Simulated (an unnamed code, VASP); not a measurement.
# CaH2O2 in two plane-wave programs

Aim: how closely do two programs agree when they are given the same cell, functional and k mesh? The cell is taken from a series of runs on this material, whose earlier steps may have relaxed, scaled, displaced or heated it; both programs get it as it stands.

Method: plane waves, with VASP 6.6.1 beside it; HSE06 with D3(BJ), in the unnamed code.

### Step 1. The starting structure

The structure is monoclinic, space group C2 (No. 5). Conventional cell: a = 6.143 Å, b = 3.435 Å, c = 4.506 Å, α = 90.00°, β = 99.48°, γ = 90.00°. Ca has 6 O at 2.29 to 2.36 Å and 2 H at 2.57 Å nearest. H has 2 O at 1.00 to 1.75 Å and 2 H at 1.79 Å and 1 Ca at 2.57 Å nearest. Nearest to O lie 2 H at 1.00 to 1.75 Å and 3 Ca at 2.29 to 2.36 Å. Farther neighbours and most contacts between anions are not listed.

Structure file:

```cif
data_structure
_symmetry_space_group_name_H-M 'C2'
_symmetry_Int_Tables_number 5
_cell_length_a 6.1432
_cell_length_b 3.4348
_cell_length_c 4.5058
_cell_angle_alpha 90.000
_cell_angle_beta 99.475
_cell_angle_gamma 90.000
_cell_volume 93.78
loop_
_atom_site_label
_atom_site_type_symbol
_atom_site_symmetry_multiplicity
_atom_site_Wyckoff_symbol
_atom_site_fract_x
_atom_site_fract_y
_atom_site_fract_z
_atom_site_occupancy
Ca1 Ca 2 a 0.00000 0.03575 0.00000 1
H1 H 4 c 0.77115 0.68319 0.55153 1
O1 O 4 c 0.79587 0.52198 0.73897 1
```

### Step 2. VASP: single point, HSE06 with D3(BJ)

A single point takes one fixed geometry, so differences don't come from the geometry; what else differs is listed under the comparison.

Lines of VASP's logs that name or quote its potential files are left out.

The run reads the wave functions of an earlier VASP run, which isn't shown here.

The input, INCAR:

```
SYSTEM = CaH2O2
PREC = Accurate
ENCUT = 520
EDIFF = 1E-06
NELM = 100
ISMEAR = 0
SIGMA = 0.01
LREAL = .FALSE.
ALGO = Normal
LHFCALC = .TRUE.
AEXX = 0.25
GGA = PE
HFSCREEN = 0.208
IVDW = 12
VDW_S6 = 1
VDW_S8 = 2.31
VDW_A1 = 0.383
VDW_A2 = 5.685
LASPH = .TRUE.
NBANDS = 18
PRECFOCK = Fast
LORBIT = 11
LWAVE = .FALSE.
LCHARG = .FALSE.
KPAR = 8
ISIF = 2
```

The input, POSCAR:

```
CaH2O2
1.0
    3.0713097199     -1.7173943837     -0.0419059779
    3.0713097199      1.7173943837     -0.0419059779
   -0.6810544711      0.0000000000      4.4539909662
Ca H O
1 2 2
Direct
    0.9642500957      0.0357499043      0.0000000000
    0.0879661285      0.4543406575      0.5515306357
    0.5456593425      0.9120338715      0.4484693643
    0.2738881411      0.3178567078      0.7389732471
    0.6821432922      0.7261118589      0.2610267529
```

The input, KPOINTS:

```
Automatic mesh
0
Gamma
6 6 4
0 0 0
```

The projector-augmented-wave data sets are Ca_sv, H and O (PBE family, release 64).

On the command line:

```console
$ mpirun -np 8 vasp_std
```

Numbers of over 12 decimals in the logs are rounded to 6 here.

What it wrote:

```text
[banner, memory and clock lines left out]
running    8 mpi-ranks, on    1 nodes
 distrk:  each k-point on    1 cores,    8 groups
 distr:  one band on    1 cores,    1 groups

 POSCAR found type information on POSCAR CaH O
 POSCAR found :  3 types and       5 ions
|                                                                             |
|           W    W    AA    RRRRR   N    N  II  N    N   GGGG   !!!           |
|           W    W   A  A   R    R  NN   N  II  NN   N  G    G  !!!           |
|           W    W  A    A  R    R  N N  N  II  N N  N  G       !!!           |
|           W WW W  AAAAAA  RRRRR   N  N N  II  N  N N  G  GGG   !            |
|           WW  WW  A    A  R   R   N   NN  II  N   NN  G    G                |
|           W    W  A    A  R    R  N    N  II  N    N   GGGG   !!!           |
|                                                                             |
|     For optimal performance we recommend to set                             |
|       NCORE = 2 up to number-of-cores-per-socket                            |
|     NCORE specifies how many cores store one orbital (NPAR=cpu/NCORE).      |
|     This setting can greatly improve the performance of VASP for DFT.       |
|     The default, NCORE=1 might be grossly inefficient on modern             |
|     multi-core architectures or massively parallel machines. Do your        |
|     Unfortunately you need to use the default for GW and RPA                |
|     calculations (for HF NCORE is supported but not extensively tested      |
|     yet).                                                                   |
|                                                                             |

 LDA part: xc-table for (Slater+PW92), standard interpolation
 found WAVECAR, reading the header
 POSCAR, INCAR and KPOINTS ok, starting setup
 FFT: planning ... GRIDC
 FFT: planning ... GRID_SOFT
 FFT: planning ... GRID
 reading WAVECAR
 the WAVECAR file was read successfully
 initial charge from wavefunction
 entering main loop
       N       E                     dE             d eps       ncg     rms          rms(c)
DAV:   1    -0.332108715214E+02   -0.33211E+02   -0.67813E-01  1966   0.836E+00    0.542E-01
DAV:   2    -0.332125967041E+02   -0.17252E-02   -0.37151E-02  2160   0.210E+00    0.341E-01
DAV:   3    -0.332107017554E+02    0.18949E-02   -0.74192E-03  2186   0.857E-01    0.233E-01
DAV:   4    -0.332103470666E+02    0.35469E-03   -0.10309E-03  2460   0.301E-01    0.151E-01
DAV:   5    -0.332101412578E+02    0.20581E-03   -0.18556E-04  2338   0.134E-01    0.819E-02
DAV:   6    -0.332100842145E+02    0.57043E-04   -0.46969E-05  2286   0.703E-02    0.449E-02
DAV:   7    -0.332100659263E+02    0.18288E-04   -0.90525E-06  2238   0.371E-02    0.265E-02
DAV:   8    -0.332100607197E+02    0.52066E-05   -0.44447E-06  2206   0.221E-02    0.161E-02
DAV:   9    -0.332100595912E+02    0.11284E-05   -0.13111E-06  1818   0.124E-02    0.971E-03
DAV:  10    -0.332100594646E+02    0.12663E-06   -0.51707E-07  1414   0.763E-03
   1 F= -.33985864E+02 E0= -.33985864E+02  d E =-.121312E-23
```

OUTCAR, selected parts (step 2):

```text
ion  position               nearest neighbor table
   1  0.964  0.036  0.000-   5 2.29   4 2.29   5 2.32   4 2.32   4 2.36   5 2.36
   2  0.088  0.454  0.552-   4 1.00
   3  0.546  0.912  0.448-   5 1.00
   4  0.274  0.318  0.739-   2 1.00   1 2.29   1 2.32   1 2.36
   5  0.682  0.726  0.261-   3 1.00   1 2.29   1 2.32   1 2.36

  LATTYP: Found a base centered monoclinic cell.
 ALAT       =     6.1431911924
 B/A-ratio  =     0.5591212547
 C/A-ratio  =     0.7334558841
 COS(beta)  =    -0.1646242182

 Subroutine GETGRP returns: Found  2 space group operations
 (whereof  2 operations were pure point group operations)

The static configuration has the point symmetry C_2 .

 Found     47 irreducible k-points:

   k-points           NKPTS =     47   k-points in BZ     NKDIM =    144   number of bands    NBANDS=     18

   dimension x,y,z NGX =    28 NGY =   28 NGZ =   36
   dimension x,y,z NGXF=    56 NGYF=   56 NGZF=   72

   ENCUT  =  520.0 eV  38.22 Ry    6.18 a.u.   6.54  6.54  8.38*2*pi/ulx,y,z

   NELECT =      24.0000    total number of electrons

 k-points in reciprocal lattice and weights: Automatic mesh
   0.00000000  0.00000000  0.00000000       0.007
   0.16666667 -0.00000000  0.00000000       0.028
   0.33333333 -0.00000000  0.00000000       0.028
   0.50000000  0.00000000 -0.00000000       0.014
   0.16666667  0.16666667  0.00000000       0.014
   0.33333333  0.16666667 -0.00000000       0.028
   0.50000000  0.16666667 -0.00000000       0.028
  -0.33333333  0.16666667  0.00000000       0.028
  -0.16666667  0.16666667  0.00000000       0.014
[...]
-0.33333333  0.33333333  0.50000000       0.014
   0.50000000  0.50000000  0.50000000       0.007

  exchange ACFDT corr.  =         0.00000000  see jH, gK, PRB 81, 115126

 average (electrostatic) potential at core
       1 -40.2857       2 -32.6243       3 -32.6243       4 -66.1598       5 -66.1598

 E-fermi :  -0.5907

 k-point     1 :       0.0000    0.0000    0.0000
  band No.  band energies     occupation
    ...
      8      -4.8333      2.00000
      9      -1.7400      2.00000
     10      -1.2178      2.00000
     11      -1.0197      2.00000
     12      -0.9043      2.00000
     13       6.2507      0.00000
     14       9.0312      0.00000
     15       9.5354      0.00000
     16       9.5605      0.00000
     17      10.4956      0.00000
    ...

 k-point     2 :       0.1667   -0.0000    0.0000
  band No.  band energies     occupation
    ...
      8      -4.8947      2.00000
      9      -1.7374      2.00000
     10      -1.5436      2.00000
     11      -1.3380      2.00000
     12      -1.1045      2.00000
     13       7.0859      0.00000
     14       8.6913      0.00000
     15       9.3979      0.00000
     16       9.7873      0.00000
     17      10.9479      0.00000
    ...

 k-point     3 :       0.3333   -0.0000    0.0000
  band No.  band energies     occupation
    ...
      8      -5.1974      2.00000
      9      -2.2134      2.00000
     10      -1.7622      2.00000
     11      -1.5366      2.00000
     12      -1.2929      2.00000
     13       7.7590      0.00000
     14       8.8509      0.00000
     15       9.7459      0.00000
     16      10.5918      0.00000
     17      11.9527      0.00000
    ...

 Edisp (eV)   -0.77580

  Total       1.04556     0.79403    -0.09456     0.00000     0.00000     0.05010
  in kB      35.72664    27.13204    -3.23105     0.00000     0.00000     1.71189
  external pressure =       19.88 kB  Pullay stress =        0.00 kB

  energy-cutoff  :      520.00
  volume of cell :       46.89
      direct lattice vectors                 reciprocal lattice vectors
     3.071309720 -1.717394384 -0.041905978     0.163137357 -0.291138718  0.024945140
     3.071309720  1.717394384 -0.041905978     0.163137357  0.291138718  0.024945140
    -0.681054471  0.000000000  4.453990966     0.003069800  0.000000000  0.224987143

 POSITION                                       TOTAL-FORCE (eV/Angst)
 -----------------------------------------------------------------------------------
      3.07131     -1.59460     -0.04191        -0.000000     -0.042374     -0.000000
      1.28997      0.62921      2.43379         0.026317     -0.484007      0.705583
      4.17160      0.62921      1.93639        -0.026317     -0.484007     -0.705583
      1.31415      0.07551      3.26658        -0.015228      0.505194     -0.784643
      4.14741      0.07551      1.10360         0.015228      0.505194      0.784643
 -----------------------------------------------------------------------------------
    total drift:                                0.000003     -0.000024     -0.000003

  FREE ENERGIE OF THE ION-ELECTRON SYSTEM (eV)
  ---------------------------------------------------
  free  energy   TOTEN  =       -33.9858637063 eV

  energy  without entropy=      -33.9858637063  energy(sigma->0) =      -33.98586371

 total charge
# of ion       s       p       d       tot
------------------------------------------
    1        2.034   5.892   0.247   8.173
    2        0.580   0.126   0.000   0.706
    3        0.580   0.126   0.000   0.706
    4        1.559   3.613   0.000   5.172
    5        1.559   3.613   0.000   5.172
--------------------------------------------------
tot          6.312  13.371   0.247  19.929

[... 3 further parts left out ...]
```

The run ends at a pressure of 1.99 GPa, with forces up to 0.93 eV/Å.

(Part 1 of 2 ends here.)

[Lines on the potential files, build, host, timing and source positions are cut from VASP's logs without a mark.]

[Logs are printed without paths, hosts, clocks, repeated set-up lines and the standing remarks that a program may print on its own settings, such as how far it seeks lower states.]

[Hosts, paths, dates, database ids (printed as entryN), source tags and the programs' standing remarks are cut or masked in the printed files.]

[VASP runs that did not converge can be left out without a line of their own.]
